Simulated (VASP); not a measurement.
# Rb3Na (Fm-3m) in VASP: single point with PBEsol

Aim: the single point of Rb3Na with PBEsol.

Everything below comes from runs of VASP 6.6.1. Logs are shortened: lines on timing, memory, paths and dates and some standing lists are left out, and cuts for length are marked.

### 1 The cell of the first run

It takes space group Fm-3m (No. 225, cubic). The conventional cell has a = 10.672 Å, b = 10.672 Å, c = 10.672 Å, α = 90.00°, β = 90.00°, γ = 90.00°.

### 2 Single point, PBEsol

The input, INCAR:

```
PREC     = Accurate       # precision mode
ENCUT    = 500            # plane-wave cutoff, eV
EDIFF    = 1E-6           # SCF threshold, eV
ISMEAR   = 1              # smearing method
SIGMA    = 0.1            # smearing width, eV
LREAL    = False          # projectors in reciprocal space
LASPH    = True           # aspherical terms in the spheres
NELM     = 120            # most SCF steps
ALGO     = Normal         # electronic algorithm
ISIF     = 2              # what is computed and relaxed
LWAVE    = False          # write WAVECAR
LCHARG   = True           # write CHGCAR
GGA      = PS             # functional
LELF     = True           # ELF
LVHAR    = True         
NBANDS   = 25             # bands
GGA_COMPAT= False
```

The input, KPOINTS:

```
Automatic mesh
0
Gamma
  4 4 4
```

The input, POSCAR:

```
Rb3Na
1.0
    0.0000000000      5.3358200000      5.3358200000
    5.3358200000      0.0000000000      5.3358200000
    5.3358200000      5.3358200000      0.0000000000
Rb Na
3 1
Direct
    0.2500000000      0.2500000000      0.2500000000
    0.7500000000      0.7500000000      0.7500000000
    0.5000000000      0.5000000000      0.5000000000
    0.0000000000      0.0000000000      0.0000000000
```

Potentials or basis: VASP PAW PBE potentials, release 64 (Rb_sv, Na_pv).

On the command line:

```bash
cat potpaw_PBE.64/Rb_sv/POTCAR potpaw_PBE.64/Na_pv/POTCAR > POTCAR
mpirun -np 1 vasp_std > vasp.out
```

OUTCAR:

```text
PREC = Accurate
   ENCUT = 500
   EDIFF = 1E-6
   ISMEAR = 1
   LREAL = False
   LASPH = True
   NELM = 120
   ISIF = 2
   GGA = PS

 ion  position               nearest neighbor table
   1  0.250  0.250  0.250-   3 4.62   3 4.62   3 4.62   3 4.62   2 5.34   2 5.34   2 5.34   2 5.34
                             2 5.34   2 5.34
   2  0.750  0.750  0.750-   3 4.62   3 4.62   3 4.62   3 4.62   1 5.34   1 5.34   1 5.34   1 5.34
                             1 5.34   1 5.34
   3  0.500  0.500  0.500-   1 4.62   1 4.62   1 4.62   1 4.62   2 4.62   2 4.62   2 4.62   2 4.62

   4  0.000  0.000  0.000-

  LATTYP: Found a face centered cubic cell.
 ALAT       =    10.6716400000

  Lattice vectors:

 A1 = (   0.0000000000,   5.3358200000,   5.3358200000)
 A2 = (   5.3358200000,   0.0000000000,   5.3358200000)
 A3 = (   5.3358200000,   5.3358200000,   0.0000000000)

Analysis of symmetry for initial positions (statically):
=====================================================================
 Subroutine PRICEL returns:
 Original cell was already a primitive cell.

 Routine SETGRP: Setting up the symmetry group for a
 face centered cubic supercell.

 Subroutine GETGRP returns: Found 48 space group operations
 (whereof 48 operations were pure point group operations)
 out of a pool of 48 trial point group operations.

The static configuration has the point symmetry O_h .

Analysis of symmetry for dynamics (positions and initial velocities):
=====================================================================
 Subroutine PRICEL returns:
 Original cell was already a primitive cell.

 Routine SETGRP: Setting up the symmetry group for a
 face centered cubic supercell.

 Subroutine GETGRP returns: Found 48 space group operations
 (whereof 48 operations were pure point group operations)
 out of a pool of 48 trial point group operations.

The dynamic configuration has the point symmetry O_h .

 Subroutine INISYM returns: Found 48 space group operations
 (whereof 48 operations are pure point group operations),
 and found     1 'primitive' translations

----------------------------------------------------------------------------------------

                                     Primitive cell

  volume of cell :     303.8320

  direct lattice vectors                    reciprocal lattice vectors
     0.000000000  5.335820000  5.335820000    -0.093706309  0.093706309  0.093706309
     5.335820000  0.000000000  5.335820000     0.093706309 -0.093706309  0.093706309
     5.335820000  5.335820000  0.000000000     0.093706309  0.093706309 -0.093706309

  length of vectors
     7.545989010  7.545989010  7.545989010     0.162304089  0.162304089  0.162304089

  position of ions in fractional coordinates (direct lattice)
     0.250000000  0.250000000  0.250000000
     0.750000000  0.750000000  0.750000000
     0.500000000  0.500000000  0.500000000
     0.000000000  0.000000000  0.000000000

  ion indices of the primitive-cell ions
   primitive index   ion index
                 1           1
                 2           2
                 3           3
                 4           4

----------------------------------------------------------------------------------------

 KPOINTS: Automatic mesh

Automatic generation of k-mesh.
 Grid dimensions read from file:
 generate k-points for:    4    4    4

 Generating k-lattice:

  Cartesian coordinates                     Fractional coordinates (reciprocal lattice)
    -0.023426577  0.023426577  0.023426577     0.250000000  0.000000000  0.000000000
     0.023426577 -0.023426577  0.023426577     0.000000000  0.250000000  0.000000000
     0.023426577  0.023426577 -0.023426577     0.000000000  0.000000000  0.250000000

  Length of vectors
     0.040576022  0.040576022  0.040576022

  Shift w.r.t. Gamma in fractional coordinates (k-lattice)
     0.000000000  0.000000000  0.000000000

 Subroutine IBZKPT returns following result:
 ===========================================

 Found      8 irreducible k-points:

 Following reciprocal coordinates:
            Coordinates               Weight
  0.000000  0.000000  0.000000      1.000000
  0.250000  0.000000  0.000000      8.000000
  0.500000  0.000000  0.000000      4.000000
  0.250000  0.250000  0.000000      6.000000
  0.500000  0.250000  0.000000     24.000000
 -0.250000  0.250000  0.000000     12.000000
  0.500000  0.500000  0.000000      3.000000
 -0.250000  0.500000  0.250000      6.000000
   k-points           NKPTS =      8   k-points in BZ     NKDIM =      8   number of bands    NBANDS=     25
   number of dos      NEDOS =    301   number of ions     NIONS =      4
   total plane-waves  NPLWV = 175616
   dimension x,y,z NGX =    56 NGY =   56 NGZ =   56
   dimension x,y,z NGXF=   112 NGYF=  112 NGZF=  112
   ions per type =               3   1
   NGX,Y,Z   is equivalent  to a cutoff of  12.34, 12.34, 12.34 a.u.
   NGXF,Y,Z  is equivalent  to a cutoff of  24.67, 24.67, 24.67 a.u.
 SYSTEM =  unknown system
   PREC   = accura    normal or accurate (medium, high low for compatibility)
   ISTART =      0    job   : 0-new  1-cont  2-samecut
   ICHARG =      2    charge: 1-file 2-atom 10-const
   ISPIN  =      1    spin polarized calculation?
   LNONCOLLINEAR =      F non collinear calculations
   LSORBIT =      F    spin-orbit coupling
   LASPH  =      T    aspherical Exc in radial PAW
   ENCUT  =  500.0 eV  36.75 Ry    6.06 a.u.  13.76 13.76 13.76*2*pi/ulx,y,z
   NELM   =    120;   NELMIN=  2; NELMDL= -5     # of ELM steps
   EDIFF  = 0.1E-05   stopping-criterion for ELM
   LREAL  =      F    real-space projection
   EDIFFG = 0.1E-04   stopping-criterion for IOM
   NSW    =      0    number of steps for IOM
   IBRION =     -1    ionic relax: 0-MD 1-quasi-New 2-CG
   NFREE  =      0    steps in history (QN), initial steepest desc. (CG)
   ISIF   =      2    stress and relaxation
   ISYM   =      2    0-nonsym 1-usesym 2-fastsym
   POTIM  = 0.5000    time-step for ionic-motion
   TEBEG  =    0.0;   TEEND  =   0.0 temperature during run
   PSTRESS=    0.0 pullay stress
   NELECT =      34.0000    total number of electrons
   NUPDOWN=      -1.0000    fix difference up-down
   EMIN   =  10.00;   EMAX   =-10.00  energy-range for DOS
   EFERMI =   0.00;   METHOD = LEGACY
   ISMEAR =     1;   SIGMA  =   0.10  broadening in eV -4-tet -1-fermi 0-gaus
   EFERMI_NEDOS =   21; number of points for ismear=-14 and -15
   IALGO  =     38    algorithm
   IMIX   =      4    mixing-type and parameters
     AMIX     =   0.40;   BMIX     =  1.00
     AMIX_MAG =   1.60;   BMIX_MAG =  1.00
  volume/ion in A,a.u.               =      75.96       512.59
  Fermi-wavevector in a.u.,A,eV,Ry     =   0.788902  1.490809  8.467818  0.622367
  Thomas-Fermi vector in A             =   1.893937
   LORBIT       =      0    0 simple, 1 ext, 2 COOP (PROOUT), +10 PAW based schemes
   GGA     = PS    functional components
   LHFCALC =     F    Hartree Fock is set to
   AEXX    =    0.0000 exact exchange contribution
   IVDW    =     0    specifies the selected vdW correction
   LEPSILON=     F    determine dielectric tensor
   LRPA    =     F    only Hartree local field effects (RPA)
 non-spin polarized calculation
 Methfessel and Paxton  Order N= 1 SIGMA  =   0.10
  energy-cutoff  :      500.00
  volume of cell :      303.83
 maximum number of plane-waves:      7768
   NGX = 27   NGY = 27   NGZ = 27

 number of electron      33.9999993 magnetization

 Free energy of the ion-electron system (eV)
  ---------------------------------------------------
  ext. energy  EPLUGINS =         0.00000000
  ---------------------------------------------------
  free energy    TOTEN  =        -4.35166734 eV

  energy without entropy =       -4.35418386  energy(sigma->0) =       -4.35250618

 E-fermi :   0.0604     XC(G=0):  -5.7173

 val. band max:       -0.1504590781   @ k =  -0.2500   0.2500   0.0000
 cond. band min:       0.0791203826   @ k =  -0.2500   0.2500   0.0000
 fundamental gap:      0.2295794607
 Fermi energy:         0.0603642638

 k-point     1 :       0.0000    0.0000    0.0000
  band No.  band energies     occupation
      1     -28.8840      2.00000
      2     -28.7648      2.00000
      3     -28.7634      2.00000
      4     -25.1206      2.00000
      5     -25.1206      2.00000
      6     -25.1206      2.00000
[... 17 lines left out ...]
     24       1.8007     -0.00000
     25       2.1606      0.00000

 k-point     2 :       0.2500    0.0000    0.0000
  band No.  band energies     occupation
      1     -28.8838      2.00000
      2     -28.7647      2.00000
      3     -28.7637      2.00000
      4     -25.1206      2.00000
      5     -25.1206      2.00000
      6     -25.1206      2.00000
[... 17 lines left out ...]
     24       2.0463     -0.00000
     25       2.5718      0.00000

 k-point     3 :       0.5000    0.0000    0.0000
  band No.  band energies     occupation
      1     -28.8837      2.00000
      2     -28.7643      2.00000
      3     -28.7642      2.00000
      4     -25.1206      2.00000
      5     -25.1206      2.00000
      6     -25.1206      2.00000
[... 17 lines left out ...]
     24       2.4734      0.00000
     25       2.4734      0.00000

 k-point     4 :       0.2500    0.2500    0.0000
  band No.  band energies     occupation
      1     -28.8838      2.00000
      2     -28.7647      2.00000
      3     -28.7637      2.00000
      4     -25.1206      2.00000
      5     -25.1206      2.00000
      6     -25.1206      2.00000
[... 17 lines left out ...]
     24       2.3597      0.00000
     25       3.1706      0.00000

 k-point     5 :       0.5000    0.2500    0.0000
  band No.  band energies     occupation
      1     -28.8837      2.00000
      2     -28.7645      2.00000
      3     -28.7641      2.00000
      4     -25.1206      2.00000
      5     -25.1206      2.00000
      6     -25.1206      2.00000
[... 17 lines left out ...]
     24       2.6211      0.00000
     25       2.6818      0.00000

 k-point     6 :      -0.2500    0.2500    0.0000
  band No.  band energies     occupation
      1     -28.8837      2.00000
      2     -28.7645      2.00000
      3     -28.7640      2.00000
      4     -25.1206      2.00000
      5     -25.1206      2.00000
      6     -25.1206      2.00000
[... 17 lines left out ...]
     24       2.3194      0.00000
     25       2.8138      0.00000

 k-point     7 :       0.5000    0.5000    0.0000
  band No.  band energies     occupation
      1     -28.8836      2.00000
      2     -28.7646      2.00000
      3     -28.7640      2.00000
      4     -25.1206      2.00000
      5     -25.1206      2.00000
      6     -25.1206      2.00000
[... 17 lines left out ...]
     24       2.8749      0.00000
     25       2.9948      0.00000

 k-point     8 :      -0.2500    0.5000    0.2500
  band No.  band energies     occupation
      1     -28.8837      2.00000
      2     -28.7643      2.00000
      3     -28.7643      2.00000
      4     -25.1206      2.00000
      5     -25.1206      2.00000
      6     -25.1206      2.00000
[... 17 lines left out ...]
     24       2.9376      0.00000
     25       3.1497      0.00000

------------------------ aborting loop because EDIFF is reached ----------------------------------------

  FORCE on cell =-STRESS in cart. coord.  units (eV):
  Direction    XX          YY          ZZ          XY          YZ          ZX
  --------------------------------------------------------------------------------------
  -------------------------------------------------------------------------------------
  Total       -0.3756820     -0.3756820     -0.3756820      0.0000000      0.0000000      0.0000000
  in kB       -1.9810591     -1.9810591     -1.9810591      0.0000000      0.0000000      0.0000000
  external PRESSURE =      -1.9810591 kB  Pullay stress =       0.0000000 kB

 VOLUME and BASIS-vectors are now :
 -----------------------------------------------------------------------------
  energy-cutoff  :      500.00
  volume of cell :      303.83
      direct lattice vectors                 reciprocal lattice vectors
     0.000000000  5.335820000  5.335820000    -0.093706309  0.093706309  0.093706309
     5.335820000  0.000000000  5.335820000     0.093706309 -0.093706309  0.093706309
     5.335820000  5.335820000  0.000000000     0.093706309  0.093706309 -0.093706309

 POSITION                                       TOTAL-FORCE (eV/Angst)
 -----------------------------------------------------------------------------------
      2.66791      2.66791      2.66791        -0.000000     -0.000000     -0.000000
      8.00373      8.00373      8.00373         0.000000     -0.000000      0.000000
      5.33582      5.33582      5.33582        -0.000000      0.000000     -0.000000
      0.00000      0.00000      0.00000        -0.000000      0.000000     -0.000000
 -----------------------------------------------------------------------------------
    total drift:                                0.000000      0.000000      0.000000

  FREE ENERGIE OF THE ION-ELECTRON SYSTEM (eV)
  ---------------------------------------------------
  free  energy   TOTEN  =        -4.3516673377 eV

  energy  without entropy=       -4.3541838611  energy(sigma->0) =       -4.35250618
```

Wall time 86 s (1 thread of Intel Xeon 8481C, shared host); peak memory 0.43 GiB.

Results:

| Item | Value |
| --- | --- |
| Free energy | -4.3517 eV |
| Pressure | -0.2 GPa |
| Band gap on the k mesh | zero (bands 17 and 18 overlap by 1.46 eV) |

Caveat: the PAW data sets were made with another functional, which shifts forces and pressure a little.

The gap in the log of VASP goes by the Fermi energy; the results here count the filled bands.